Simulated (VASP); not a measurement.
# YSi2Ir2: cell size and functional, part 2 of 3

Aim: relax YSi2Ir2 at several levels of theory and compare the cells. The starting structure is a computed structure from the Materials Project. The first relaxation on each setting starts from this cell expanded by 3 % in volume.

VASP 6.6.1.

Results so far: PBEsol 16.18 Å³ an atom; LDA 15.91 Å³ an atom; PBE 16.61 Å³ an atom.

## Step 5: Relaxation with PBEsol + D3(BJ)

Level of this step: PBEsol with D3(BJ); plane waves and PAW (Ir, Y_sv, Si) (VASP).

D3 with Becke-Johnson damping keeps a finite attraction at short range. This run starts from the cell of an earlier relaxation, which isn't shown; the restart sets up the plane waves anew.

The input, INCAR:

```
SYSTEM = YSi2Ir2
PREC = Accurate
ENCUT = 450
EDIFF = 1E-06
NELM = 100
ISMEAR = 1
SIGMA = 0.15
LREAL = .FALSE.
ALGO = Normal
GGA = PS
IVDW = 12
NBANDS = 24
LASPH = .TRUE.
LORBIT = 11
LWAVE = .FALSE.
LCHARG = .FALSE.
KPAR = 8
IBRION = 2
NSW = 50
ISIF = 3
EDIFFG = -0.006
```

The input, POSCAR:

```
YSi2Ir2
1.0
   -2.0042299856      2.0042299856      4.8974123315
    2.0042299856     -2.0042299856      4.8974123315
    2.0042299856      2.0042299856     -4.8974123315
Ir Y Si
2 1 2
Direct
    0.2500000000      0.7500000000      0.5000000000
    0.7500000000      0.2500000000      0.5000000000
    0.0000000000      0.0000000000      0.0000000000
    0.3798399854      0.3798399854      0.0000000000
    0.6201600146      0.6201600146      0.0000000000
```

The input, KPOINTS:

```
Automatic mesh
0
Gamma
10 10 10
0 0 0
```

Potentials, in the order of the species: Ir, Y_sv and Si (PBE family, release 64).

Launch:

```console
mpirun -np 8 vasp_std
```

The program printed:

```text
[banner, memory and clock lines left out]
running    8 mpi-ranks, on    1 nodes
[...]
[... a notice as in an earlier step ...]

 [... a notice as in an earlier step ...]

 LDA part: xc-table for (Slater+PW92), standard interpolation
 POSCAR, INCAR and KPOINTS ok, starting setup
[...]
entering main loop
       N       E                     dE             d eps       ncg     rms          rms(c)
DAV:   1     0.243977687627E+03    0.24398E+03   -0.15502E+04  4896   0.131E+03
DAV:   2    -0.253684815536E+02   -0.26935E+03   -0.25801E+03  4912   0.373E+02
DAV:   3    -0.452735963039E+02   -0.19905E+02   -0.19465E+02  7056   0.851E+01
DAV:   4    -0.460019957667E+02   -0.72840E+00   -0.72701E+00  7672   0.177E+01
[...]
DAV:  11    -0.435877769069E+02    0.48743E-04   -0.52711E-04  7528   0.173E-01    0.106E-01
DAV:  12    -0.435877749022E+02    0.20047E-05   -0.52339E-05  6984   0.611E-02    0.192E-02
DAV:  13    -0.435877741556E+02    0.74659E-06   -0.60203E-06  6632   0.176E-02
   1 F= -.46275315E+02 E0= -.46274445E+02  d E =-.462753E+02
[...]
reached required accuracy - stopping structural energy minimisation
```

It took 17 s on 8 MPI ranks of Intel Xeon 6975P-C (Granite Rapids), shared host; peak memory 3.1 GiB; 2.2 min of CPU time.

Parts of OUTCAR (step 5):

```text
 Edisp (eV)   -2.68754

  Total      -0.00375    -0.00375    -0.00563     0.00000     0.00000     0.00000
  in kB      -0.07625    -0.07625    -0.11465     0.00000     0.00000     0.00000
  external pressure =       -0.09 kB  Pullay stress =        0.00 kB

 POSITION                                       TOTAL-FORCE (eV/Angst)
 -----------------------------------------------------------------------------------
      2.00423      0.00000      2.44871         0.000000      0.000000     -0.000000
      0.00000      2.00423      2.44871         0.000000      0.000000     -0.000000
      0.00000      0.00000      0.00000         0.000000      0.000000     -0.000000
      0.00000      0.00000      3.72047        -0.000000     -0.000000      0.002581
      0.00000      0.00000      6.07436         0.000000      0.000000     -0.002581
 -----------------------------------------------------------------------------------
    total drift:                               -0.000000     -0.000000     -0.000000

  FREE ENERGIE OF THE ION-ELECTRON SYSTEM (eV)
  ---------------------------------------------------
  free  energy   TOTEN  =       -46.2753147850 eV

  energy  without entropy=      -46.2727050214  energy(sigma->0) =      -46.27444486

[... 2 parts as in an earlier step ...]

[... 2 further parts left out ...]
[key lines of the parts left out:]
E-fermi :   8.6649
```

With PBEsol + D3(BJ) the relaxed cell holds 15.738 Å³ an atom, -4.19 % against the starting cell, with a = 4.008 Å and c = 9.795 Å. That is -2.71 % from PBEsol.

## Step 6: Relaxation with r2SCAN

r2SCAN adds the kinetic-energy density, costs more than a GGA and is run with LASPH. This run starts from the cell of an earlier relaxation, which isn't shown; the restart sets up the plane waves anew.

INCAR: that of step 5 with these lines changed.

```diff
@@ -9,6 +9,5 @@
 ALGO = Normal
-GGA = PS
-IVDW = 12
+METAGGA = R2SCAN
+LASPH = .TRUE.
 NBANDS = 24
-LASPH = .TRUE.
 LORBIT = 11
```

The input, POSCAR:

```
YSi2Ir2
1.0
   -2.0349998773      2.0349998773      4.9592184060
    2.0349998773     -2.0349998773      4.9592184060
    2.0349998773      2.0349998773     -4.9592184060
Ir Y Si
2 1 2
Direct
    0.2500000000      0.7500000000      0.5000000000
    0.7500000000      0.2500000000      0.5000000000
    0.0000000000      0.0000000000      0.0000000000
    0.3778506313      0.3778506313      0.0000000000
    0.6221493687      0.6221493687      0.0000000000
```

KPOINTS is that of step 5.

Launch:

```console
mpirun -np 8 vasp_std
```

The program printed:

```text
[banner, memory and clock lines left out]
running    8 mpi-ranks, on    1 nodes
[...]
[... a notice as in an earlier step ...]

 [... a notice as in an earlier step ...]

 LDA part: xc-table for (None), standard interpolation
 POSCAR, INCAR and KPOINTS ok, starting setup
[...]
entering main loop
       N       E                     dE             d eps       ncg     rms          rms(c)
DAV:   1     0.132734234597E+03    0.13273E+03   -0.15936E+04  4896   0.135E+03
DAV:   2    -0.137652942659E+03   -0.27039E+03   -0.25823E+03  4904   0.377E+02
DAV:   3    -0.157482836040E+03   -0.19830E+02   -0.19368E+02  7136   0.858E+01
DAV:   4    -0.158298667577E+03   -0.81583E+00   -0.81284E+00  7864   0.181E+01
[...]
DAV:  13    -0.148517273420E+03   -0.34958E-05   -0.15995E-05  7296   0.247E-02    0.391E-02
DAV:  14    -0.148517274794E+03   -0.13741E-05   -0.35587E-06  5392   0.155E-02    0.473E-03
DAV:  15    -0.148517275051E+03   -0.25671E-06   -0.85484E-07  3976   0.623E-03
   1 F= -.14851728E+03 E0= -.14851692E+03  d E =-.148517E+03
[...]
reached required accuracy - stopping structural energy minimisation
```

Wall time 60 s (8 MPI ranks); peak memory 3.3 GiB.

From OUTCAR (step 6):

```text
  Total       -0.0015279     -0.0015279      0.0052004      0.0000000      0.0000000      0.0000000
  in kB       -0.0297985     -0.0297985      0.1014251      0.0000000      0.0000000      0.0000000
  external PRESSURE =       0.0139427 kB  Pullay stress =       0.0000000 kB

 POSITION                                       TOTAL-FORCE (eV/Angst)
 -----------------------------------------------------------------------------------
      2.03500      0.00000      2.47961        -0.000000     -0.000000     -0.000000
      0.00000      2.03500      2.47961        -0.000000     -0.000000     -0.000000
      0.00000      0.00000      0.00000        -0.000000     -0.000000     -0.000000
      0.00000      0.00000      3.74769         0.000000      0.000000      0.000795
      0.00000      0.00000      6.17075        -0.000000     -0.000000     -0.000795
 -----------------------------------------------------------------------------------
    total drift:                                0.000000     -0.000000     -0.000000

  FREE ENERGIE OF THE ION-ELECTRON SYSTEM (eV)
  ---------------------------------------------------
  free  energy   TOTEN  =      -148.5172750506 eV

  energy  without entropy=     -148.5162009720  energy(sigma->0) =     -148.51691702

[... 2 parts as in an earlier step ...]

[... 2 further parts left out ...]
[key lines of the parts left out:]
E-fermi :   8.3648
```

With r2SCAN the relaxed cell holds 16.430 Å³ an atom, +0.02 % against the starting cell, with a = 4.070 Å and c = 9.918 Å. That is +1.56 % from PBEsol.

## Step 7: Relaxation with r2SCAN + rVV10

rVV10 adds a nonlocal correlation energy for dispersion. This run starts from the cell of an earlier relaxation, which isn't shown; the restart sets up the plane waves anew.

INCAR: that of step 6 with these lines changed.

```diff
@@ -10,2 +10,6 @@
 METAGGA = R2SCAN
+LUSE_VDW = .TRUE.
+IVDW_NL = 2
+BPARAM = 11.95
+CPARAM = 0.0093
 LASPH = .TRUE.
```

The input, POSCAR:

```
YSi2Ir2
1.0
   -2.0315106181      2.0315106181      4.9492138762
    2.0315106181     -2.0315106181      4.9492138762
    2.0315106181      2.0315106181     -4.9492138762
Ir Y Si
2 1 2
Direct
    0.2500000000      0.7500000000      0.5000000000
    0.7500000000      0.2500000000      0.5000000000
    0.0000000000      0.0000000000      0.0000000000
    0.3781416775      0.3781416775      0.0000000000
    0.6218583225      0.6218583225      0.0000000000
```

KPOINTS is that of step 6.

Launch:

```console
mpirun -np 8 vasp_std
```

The program printed:

```text
[banner, memory and clock lines left out]
running    8 mpi-ranks, on    1 nodes
[...]
[... a notice as in an earlier step ...]

|                                                                             |
|               ----> ADVICE to this user running VASP <----                  |
|                                                                             |
|     You have switched on vdW-DFT.                                           |
|     This routine was written and supplied by Jiri Klimes. We recommend      |
|     that you carefully read and cite the following publications:            |
|       J. Klimes, D.R. Bowler, A. Michelides                                 |
|          J. Phys.: Cond Matt. 22 022201 (2010)                              |
|       J. Klimes, D.R. Bowler, A. Michelides                                 |
|          Phys. Rev. B. 83, 195131 (2011)                                    |
|     and references therein.                                                 |
[...]
Total rVV10 correction in eV:      0.6109379    46.3051277
Total rVV10 correction in eV:      0.6109379    46.3051277
Total rVV10 correction in eV:      0.6109379    46.3051277
DAV:  15    -0.147904187573E+03   -0.27616E-06   -0.81858E-07  4016   0.589E-03
Total rVV10 correction in eV:      0.6109349    46.3051277
Total rVV10 correction in eV:      0.6109349    46.3051277
Total rVV10 correction in eV:      0.6109349    46.3051277
Total rVV10 correction in eV:      0.6109349    46.3051277
Total rVV10 correction in eV:      0.6109349    46.3051277
Total rVV10 correction in eV:      0.6109349    46.3051277
Total rVV10 correction in eV:      0.6109349    46.3051277
Total rVV10 correction in eV:      0.6109349    46.3051277
Total rVV10 correction in eV:      0.6109375    46.3051277
Total rVV10 correction in eV:      0.6109375    46.3051277
Total rVV10 correction in eV:      0.6109375    46.3051277
Total rVV10 correction in eV:      0.6109375    46.3051277
Total rVV10 correction in eV:      0.6109375    46.3051277
Total rVV10 correction in eV:      0.6109375    46.3051277
Total rVV10 correction in eV:      0.6109375    46.3051277
Total rVV10 correction in eV:      0.6109375    46.3051277
   1 F= -.14790419E+03 E0= -.14790379E+03  d E =-.147904E+03
[...]
reached required accuracy - stopping structural energy minimisation
```

Elapsed: 2.1 min, on 8 MPI ranks; peak memory 5 GiB.

Parts of OUTCAR (step 7):

```text
  Total        0.0118227      0.0118227      0.0129781      0.0000000     -0.0000000      0.0000000
  in kB        0.2318423      0.2318423      0.2544992      0.0000000     -0.0000000      0.0000000
  external PRESSURE =       0.2393946 kB  Pullay stress =       0.0000000 kB

 POSITION                                       TOTAL-FORCE (eV/Angst)
 -----------------------------------------------------------------------------------
      2.03151      0.00000      2.47461         0.000000      0.000000      0.000000
      0.00000      2.03151      2.47461         0.000000      0.000000      0.000000
      0.00000      0.00000      0.00000         0.000000      0.000000      0.000000
      0.00000      0.00000      3.74301        -0.000000     -0.000000      0.001445
      0.00000      0.00000      6.15542        -0.000000      0.000000     -0.001445
 -----------------------------------------------------------------------------------
    total drift:                               -0.000000     -0.000000     -0.000000

  FREE ENERGIE OF THE ION-ELECTRON SYSTEM (eV)
  ---------------------------------------------------
  free  energy   TOTEN  =      -147.9041875730 eV

  energy  without entropy=     -147.9030047735  energy(sigma->0) =     -147.90379331

[... 2 parts as in an earlier step ...]

[... 2 further parts left out ...]
[key lines of the parts left out:]
E-fermi :   8.4043
```

With r2SCAN + rVV10 the relaxed cell holds 16.340 Å³ an atom, -0.53 % against the starting cell, with a = 4.063 Å and c = 9.898 Å. That is +1.01 % from PBEsol.

## Step 8: Relaxation with rev-vdW-DF2

rev-vdW-DF2 revises the exchange of vdW-DF2 for solids. This run starts from the cell of an earlier relaxation, which isn't shown; the restart sets up the plane waves anew.

INCAR: that of step 7 with these lines changed.

```diff
@@ -9,7 +9,8 @@
 ALGO = Normal
-METAGGA = R2SCAN
+GGA = MK
+AGGAC = 0
 LUSE_VDW = .TRUE.
-IVDW_NL = 2
-BPARAM = 11.95
-CPARAM = 0.0093
+PARAM1 = 0.1234
+PARAM2 = 0.711357
+ZAB_VDW = -1.8867
 LASPH = .TRUE.
```

The input, POSCAR:

```
YSi2Ir2
1.0
   -2.0353155597      2.0353155597      4.9603436343
    2.0353155597     -2.0353155597      4.9603436343
    2.0353155597      2.0353155597     -4.9603436343
Ir Y Si
2 1 2
Direct
    0.2500000000      0.7500000000      0.5000000000
    0.7500000000      0.2500000000      0.5000000000
    0.0000000000      0.0000000000      0.0000000000
    0.3790994999      0.3790994999      0.0000000000
    0.6209005001      0.6209005001      0.0000000000
```

KPOINTS is that of step 7.

Launch:

```console
mpirun -np 8 vasp_std
```

The program printed:

```text
[banner, memory and clock lines left out]
running    8 mpi-ranks, on    1 nodes
[...]
[... a notice as in an earlier step ...]

 [... a notice as in an earlier step ...]

 [... a notice as in an earlier step ...]

 LDA part: xc-table for (Slater+PW92), standard interpolation
 POSCAR, INCAR and KPOINTS ok, starting setup
[...]
entering main loop
       N       E                     dE             d eps       ncg     rms          rms(c)
DAV:   1     0.247271792708E+03    0.24727E+03   -0.15368E+04  4896   0.130E+03
DAV:   2    -0.136002291201E+02   -0.26087E+03   -0.24928E+03  4904   0.366E+02
DAV:   3    -0.335523490947E+02   -0.19952E+02   -0.19515E+02  7176   0.833E+01
DAV:   4    -0.343096326351E+02   -0.75728E+00   -0.75572E+00  7680   0.177E+01
[...]
DAV:  11    -0.321082623991E+02    0.42802E-04   -0.57988E-04  7576   0.181E-01    0.102E-01
DAV:  12    -0.321082634683E+02   -0.10692E-05   -0.64808E-05  6928   0.665E-02    0.193E-02
DAV:  13    -0.321082631426E+02    0.32574E-06   -0.78267E-06  7240   0.203E-02
   1 F= -.32108263E+02 E0= -.32107423E+02  d E =-.321083E+02
[...]
reached required accuracy - stopping structural energy minimisation
```

Elapsed: 75 s, on 8 MPI ranks; peak memory 5.7 GiB; 9.9 min of CPU time.

(Part 2 of 3 ends here.)

[Lines on the potential files, build, host, timing and source positions are cut from VASP's logs without a mark.]

[Logs are printed without paths, hosts, clocks, repeated set-up lines and the standing remarks that a program may print on its own settings, such as how far it seeks lower states.]

[Hosts, paths, dates, database ids (printed as entryN), source tags and the programs' standing remarks are cut or masked in the printed files.]
